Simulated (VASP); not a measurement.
# Zr2Ga (I4/mcm) in VASP: a series of runs

Runs on Zr2Ga. Level: r2SCAN. Tasks: single point.

Everything below comes from runs of VASP 6.6.1. Logs are shortened: lines on timing, memory, paths and dates and some standing lists are left out, and cuts for length are marked.

## (1) The cell of the first run

It takes space group I4/mcm (No. 140, tetragonal). Conventional cell: a = 6.684 Å, b = 6.684 Å, c = 5.419 Å, α = 90.00°, β = 90.00°, γ = 90.00°. Zr (site symmetry m2m) has 4 Ga at 2.87 Å and 11 Zr at 2.90 to 3.58 Å within 3.8 Å. Ga (site symmetry 422) has 2 Ga at 2.71 Å and 8 Zr at 2.87 Å within 3.6 Å.

## (2) Single point, r2SCAN

Contents of POSCAR:

```
Zr2Ga
1.0
   -3.3417699792      3.3417699792      2.7095055244
    3.3417699792     -3.3417699792      2.7095055244
    3.3417699792      3.3417699792     -2.7095055244
Zr Ga
4 2
Direct
    0.1536005412      0.6536005412      0.8072010824
    0.6536005412      0.8463994588      0.5000000000
    0.8463994588      0.3463994588      0.1927989176
    0.3463994588      0.1536005412      0.5000000000
    0.7500000000      0.7500000000      0.0000000000
    0.2500000000      0.2500000000      0.0000000000
```

Contents of INCAR.step1:

```
PREC = Accurate
ENCUT = 520
ISMEAR = 0
SIGMA = 0.1
LREAL = False
LASPH = True
NELM = 60
NBANDS = 46
GGA = PE
ALGO = Normal
EDIFF = 1E-4
LWAVE = True
LCHARG = False
```

Contents of INCAR.step2:

```
PREC = Accurate
ENCUT = 520
EDIFF = 1E-7
ISMEAR = 0
SIGMA = 0.1
LREAL = False
LASPH = True
NELM = 60
ALGO = Normal
ISIF = 2
LWAVE = False
LCHARG = True
METAGGA = R2SCAN
LMIXTAU = True
LELF = True
LVHAR = True
NBANDS = 46
ISTART = 1
```

Contents of KPOINTS:

```
Automatic mesh
0
Gamma
  8 8 8
```

Potentials or basis: VASP PAW PBE potentials, release 64 (Zr_sv, Ga_d).

Started as:

```console
cat potpaw_PBE.64/Zr_sv/POTCAR potpaw_PBE.64/Ga_d/POTCAR > POTCAR
cp INCAR.step1 INCAR
mpirun -np 1 vasp_std > vasp.out
cp INCAR.step2 INCAR
mpirun -np 1 vasp_std > vasp.out
```

OUTCAR:

```text
PREC = Accurate
   ENCUT = 520
   EDIFF = 1E-7
   ISMEAR = 0
   LREAL = False
   LASPH = True
   NELM = 60
   ISIF = 2
   METAGGA = R2SCAN
   ISTART = 1

 ion  position               nearest neighbor table
   1  0.154  0.654  0.807-   5 2.87   6 2.87   5 2.87   6 2.87   3 2.90   3 3.27   3 3.27   2 3.40
                             4 3.40   4 3.40   2 3.40   4 3.58   2 3.58   2 3.58   4 3.58
   2  0.654  0.846  0.500-   5 2.87   5 2.87   6 2.87   6 2.87   4 2.90   4 3.27   4 3.27   1 3.40
                             3 3.40   1 3.40   3 3.40   1 3.58   3 3.58   1 3.58   3 3.58
   3  0.846  0.346  0.193-   5 2.87   6 2.87   5 2.87   6 2.87   1 2.90   1 3.27   1 3.27   4 3.40
                             2 3.40   2 3.40   4 3.40   4 3.58   2 3.58   4 3.58   2 3.58
   4  0.346  0.154  0.500-   6 2.87   6 2.87   5 2.87   5 2.87   2 2.90   2 3.27   2 3.27   1 3.40
                             3 3.40   1 3.40   3 3.40   1 3.58   3 3.58   3 3.58   1 3.58
   5  0.750  0.750  0.000-   6 2.71   6 2.71   2 2.87   3 2.87   3 2.87   2 2.87   1 2.87   1 2.87
                             4 2.87   4 2.87
   6  0.250  0.250  0.000-   5 2.71   5 2.71   3 2.87   4 2.87   3 2.87   4 2.87   1 2.87   1 2.87
                             2 2.87   2 2.87

  LATTYP: Found a body centered tetragonal cell.
 ALAT       =     6.6835399584
 C/A-ratio  =     0.8107995288

  Lattice vectors:

 A1 = (  -3.3417699792,   3.3417699792,   2.7095055244)
 A2 = (   3.3417699792,  -3.3417699792,   2.7095055244)
 A3 = (   3.3417699792,   3.3417699792,  -2.7095055244)

Analysis of symmetry for initial positions (statically):
=====================================================================
 Subroutine PRICEL returns:
 Original cell was already a primitive cell.

 Routine SETGRP: Setting up the symmetry group for a
 body centered tetragonal supercell.

 Subroutine GETGRP returns: Found 16 space group operations
 (whereof  8 operations were pure point group operations)
 out of a pool of 16 trial point group operations.

The static configuration has the point symmetry C_4h.
 The point group associated with its full space group is D_4h.

Analysis of symmetry for dynamics (positions and initial velocities):
=====================================================================
 Subroutine PRICEL returns:
 Original cell was already a primitive cell.

 Routine SETGRP: Setting up the symmetry group for a
 body centered tetragonal supercell.

 Subroutine GETGRP returns: Found 16 space group operations
 (whereof  8 operations were pure point group operations)
 out of a pool of 16 trial point group operations.

The dynamic configuration has the point symmetry C_4h.
 The point group associated with its full space group is D_4h.

 Subroutine INISYM returns: Found 16 space group operations
 (whereof  8 operations are pure point group operations),
 and found     1 'primitive' translations

----------------------------------------------------------------------------------------

                                     Primitive cell

  volume of cell :     121.0328

  direct lattice vectors                    reciprocal lattice vectors
    -3.341769979  3.341769979  2.709505524     0.000000000  0.149621309  0.184535516
     3.341769979 -3.341769979  2.709505524     0.149621309  0.000000000  0.184535516
     3.341769979  3.341769979 -2.709505524     0.149621309  0.149621309  0.000000000

  length of vectors
     5.447593356  5.447593356  5.447593356     0.237570817  0.237570817  0.211596485

  position of ions in fractional coordinates (direct lattice)
     0.153600541  0.653600541  0.807201082
     0.653600541  0.846399459  0.500000000
     0.846399459  0.346399459  0.192798918
     0.346399459  0.153600541  0.500000000
     0.750000000  0.750000000  0.000000000
     0.250000000  0.250000000  0.000000000

  ion indices of the primitive-cell ions
   primitive index   ion index
                 1           1
                 2           2
                 3           3
                 4           4
                 5           5
                 6           6

----------------------------------------------------------------------------------------

 KPOINTS: Automatic mesh

Automatic generation of k-mesh.
 Grid dimensions read from file:
 generate k-points for:    8    8    8

 Generating k-lattice:

  Cartesian coordinates                     Fractional coordinates (reciprocal lattice)
     0.000000000  0.018702664  0.023066939     0.125000000  0.000000000 -0.000000000
     0.018702664  0.000000000  0.023066939     0.000000000  0.125000000 -0.000000000
     0.018702664  0.018702664  0.000000000     0.000000000  0.000000000  0.125000000

  Length of vectors
     0.029696352  0.029696352  0.026449561

  Shift w.r.t. Gamma in fractional coordinates (k-lattice)
     0.000000000  0.000000000  0.000000000

 Subroutine IBZKPT returns following result:
 ===========================================

 Found     59 irreducible k-points:

 Following reciprocal coordinates:
            Coordinates               Weight
  0.000000  0.000000  0.000000      1.000000
  0.125000 -0.000000  0.000000      8.000000
  0.250000 -0.000000  0.000000      8.000000
  0.375000 -0.000000  0.000000      8.000000
  0.500000 -0.000000  0.000000      4.000000
  0.125000  0.125000  0.000000      8.000000
[... 16 lines left out ...]
  0.250000  0.125000  0.125000     16.000000
  0.375000  0.125000  0.125000      8.000000
 [... further k-points ...]
   k-points           NKPTS =     59   k-points in BZ     NKDIM =     59   number of bands    NBANDS=     46
   number of dos      NEDOS =    301   number of ions     NIONS =      6
   total plane-waves  NPLWV =  74088
   dimension x,y,z NGX =    42 NGY =   42 NGZ =   42
   dimension x,y,z NGXF=    84 NGYF=   84 NGZF=   84
   ions per type =               4   2
   NGX,Y,Z   is equivalent  to a cutoff of  12.82, 12.82, 12.82 a.u.
   NGXF,Y,Z  is equivalent  to a cutoff of  25.63, 25.63, 25.63 a.u.
 SYSTEM =  unknown system
   PREC   = accura    normal or accurate (medium, high low for compatibility)
   ISTART =      1    job   : 0-new  1-cont  2-samecut
   ICHARG =      0    charge: 1-file 2-atom 10-const
   ISPIN  =      1    spin polarized calculation?
   LNONCOLLINEAR =      F non collinear calculations
   LSORBIT =      F    spin-orbit coupling
   LASPH  =      T    aspherical Exc in radial PAW
   ENCUT  =  520.0 eV  38.22 Ry    6.18 a.u.  10.13 10.13 10.13*2*pi/ulx,y,z
   NELM   =     60;   NELMIN=  2; NELMDL=  0     # of ELM steps
   EDIFF  = 0.1E-06   stopping-criterion for ELM
   LREAL  =      F    real-space projection
   EDIFFG = 0.1E-05   stopping-criterion for IOM
   NSW    =      0    number of steps for IOM
   IBRION =     -1    ionic relax: 0-MD 1-quasi-New 2-CG
   NFREE  =      0    steps in history (QN), initial steepest desc. (CG)
   ISIF   =      2    stress and relaxation
   ISYM   =      2    0-nonsym 1-usesym 2-fastsym
   POTIM  = 0.5000    time-step for ionic-motion
   TEBEG  =    0.0;   TEEND  =   0.0 temperature during run
   PSTRESS=    0.0 pullay stress
   NELECT =      74.0000    total number of electrons
   NUPDOWN=      -1.0000    fix difference up-down
   EMIN   =  10.00;   EMAX   =-10.00  energy-range for DOS
   EFERMI =   0.00;   METHOD = LEGACY
   ISMEAR =     0;   SIGMA  =   0.10  broadening in eV -4-tet -1-fermi 0-gaus
   EFERMI_NEDOS =   21; number of points for ismear=-14 and -15
   IALGO  =     38    algorithm
   IMIX   =      4    mixing-type and parameters
     AMIX     =   0.40;   BMIX     =  1.00
     AMIX_MAG =   1.60;   BMIX_MAG =  1.00
  volume/ion in A,a.u.               =      20.17       136.13
  Fermi-wavevector in a.u.,A,eV,Ry     =   1.389476  2.625729 26.267997  1.930643
  Thomas-Fermi vector in A             =   2.513503
   LORBIT       =      0    0 simple, 1 ext, 2 COOP (PROOUT), +10 PAW based schemes
   METAGGA = R2SCAN    functional components
   LHFCALC =     F    Hartree Fock is set to
   AEXX    =    0.0000 exact exchange contribution
   IVDW    =     0    specifies the selected vdW correction
   LEPSILON=     F    determine dielectric tensor
   LRPA    =     F    only Hartree local field effects (RPA)
 non-spin polarized calculation
 Gauss-broadening in eV      SIGMA  =   0.10
  energy-cutoff  :      520.00
  volume of cell :      121.03
 maximum number of plane-waves:      3282
 NGX is ok and might be reduce to    42
   NGX = 21   NGY = 21   NGZ = 21

 number of electron      74.0000005 magnetization

 Free energy of the ion-electron system (eV)
  ---------------------------------------------------
  ext. energy  EPLUGINS =         0.00000000
  ---------------------------------------------------
  free energy    TOTEN  =      -117.12906801 eV

  energy without entropy =     -117.10719884  energy(sigma->0) =     -117.11813343

 E-fermi :   8.1592     XC(G=0): -12.4357

 val. band max:        8.1542031698   @ k =  -0.3750  -0.3750   0.1250
 cond. band min:       8.1644578501   @ k =  -0.3750  -0.3750   0.2500
 fundamental gap:      0.0102546803
 Fermi energy:         8.1591851262

 k-point     1 :       0.0000    0.0000    0.0000
  band No.  band energies     occupation
      1     -41.9182      2.00000
      2     -41.8418      2.00000
      3     -41.7662      2.00000
      4     -41.7662      2.00000
      5     -19.5717      2.00000
      6     -19.5488      2.00000
[... 38 lines left out ...]
     45      11.8818      0.00000
     46      11.9579      0.00000

 k-point     2 :       0.1250   -0.0000    0.0000
  band No.  band energies     occupation
      1     -41.9131      2.00000
      2     -41.8421      2.00000
      3     -41.7688      2.00000
      4     -41.7685      2.00000
      5     -19.5858      2.00000
      6     -19.5473      2.00000
[... 38 lines left out ...]
     45      11.8573      0.00000
     46      12.1475      0.00000

 k-point     3 :       0.2500   -0.0000    0.0000
  band No.  band energies     occupation
      1     -41.8990      2.00000
      2     -41.8435      2.00000
      3     -41.7758      2.00000
      4     -41.7745      2.00000
      5     -19.6083      2.00000
      6     -19.5568      2.00000
[... 38 lines left out ...]
     45      11.9334      0.00000
     46      12.0131      0.00000

 k-point     4 :       0.3750   -0.0000    0.0000
  band No.  band energies     occupation
      1     -41.8797      2.00000
      2     -41.8486      2.00000
      3     -41.7833      2.00000
      4     -41.7815      2.00000
      5     -19.6150      2.00000
      6     -19.5808      2.00000
[... 920 lines left out ...]
     45      12.2405      0.00000
     46      12.2900      0.00000

 k-point    23 :       0.2500    0.1250    0.1250
  band No.  band energies     occupation
      1     -41.8775      2.00000
      2     -41.8483      2.00000
      3     -41.7882      2.00000
      4     -41.7790      2.00000
      5     -19.5986      2.00000
      6     -19.5773      2.00000
[... 38 lines left out ...]
     45      11.9705      0.00000
     46      12.1004      0.00000

 k-point    24 :       0.3750    0.1250    0.1250
  band No.  band energies     occupation
      1     -41.8606      2.00000
      2     -41.8606      2.00000
      3     -41.7860      2.00000
      4     -41.7860      2.00000
      5     -19.5900      2.00000
      6     -19.5900      2.00000
[... 38 lines left out ...]
     45      11.9496      0.00000
     46      11.9496      0.00000

 [... further k-points ...]
[... 5 lines left out ...]
  --------------------------------------------------------------------------------------
  -------------------------------------------------------------------------------------
  Total        0.8033102      0.8033102      0.7789019      0.0000000     -0.0000000      0.0000000
  in kB       10.6338545     10.6338545     10.3107483      0.0000000     -0.0000000      0.0000000
  external PRESSURE =      10.5261525 kB  Pullay stress =       0.0000000 kB

 VOLUME and BASIS-vectors are now :
 -----------------------------------------------------------------------------
  energy-cutoff  :      520.00
  volume of cell :      121.03
      direct lattice vectors                 reciprocal lattice vectors
    -3.341769979  3.341769979  2.709505524     0.000000000  0.149621309  0.184535516
     3.341769979 -3.341769979  2.709505524     0.149621309  0.000000000  0.184535516
     3.341769979  3.341769979 -2.709505524     0.149621309  0.149621309  0.000000000

 POSITION                                       TOTAL-FORCE (eV/Angst)
 -----------------------------------------------------------------------------------
      4.36837      1.02660      0.00000         0.002202      0.002202     -0.000000
      2.31517      1.02660      2.70951        -0.002202      0.002202     -0.000000
     -1.02660      2.31517      2.70951        -0.002202     -0.002202      0.000000
      1.02660      2.31517      0.00000         0.002202     -0.002202      0.000000
      0.00000      0.00000      4.06426        -0.000000     -0.000000     -0.000000
      0.00000      0.00000      1.35475         0.000000     -0.000000     -0.000000
 -----------------------------------------------------------------------------------
    total drift:                               -0.000000      0.000000      0.000000

  FREE ENERGIE OF THE ION-ELECTRON SYSTEM (eV)
  ---------------------------------------------------
  free  energy   TOTEN  =      -117.1290680129 eV

  energy  without entropy=     -117.1071988392  energy(sigma->0) =     -117.11813343
```

Run time: 24 min. Hardware: 1 thread of Intel Xeon 8259CL, shared host; peak memory 0.46 GiB.

Results:

* Free energy: -117.1291 eV
* Pressure: 1.1 GPa
* Largest force: 0.003 eV/Å
* Band gap on the k mesh: zero (bands 37 and 38 overlap by 0.68 eV)

Forces on the atoms (eV/Å):
```
Zr   0.002  0.002  0.000
Zr  -0.002  0.002  0.000
Zr  -0.002 -0.002  0.000
Zr   0.002 -0.002  0.000
Ga   0.000  0.000  0.000
Ga   0.000  0.000  0.000
```

Caveat: the PAW data sets were made with another functional, which shifts forces and pressure a little.

(Continued in part 2 of 2.)

The gap in the log of VASP goes by the Fermi energy; the results here count the filled bands.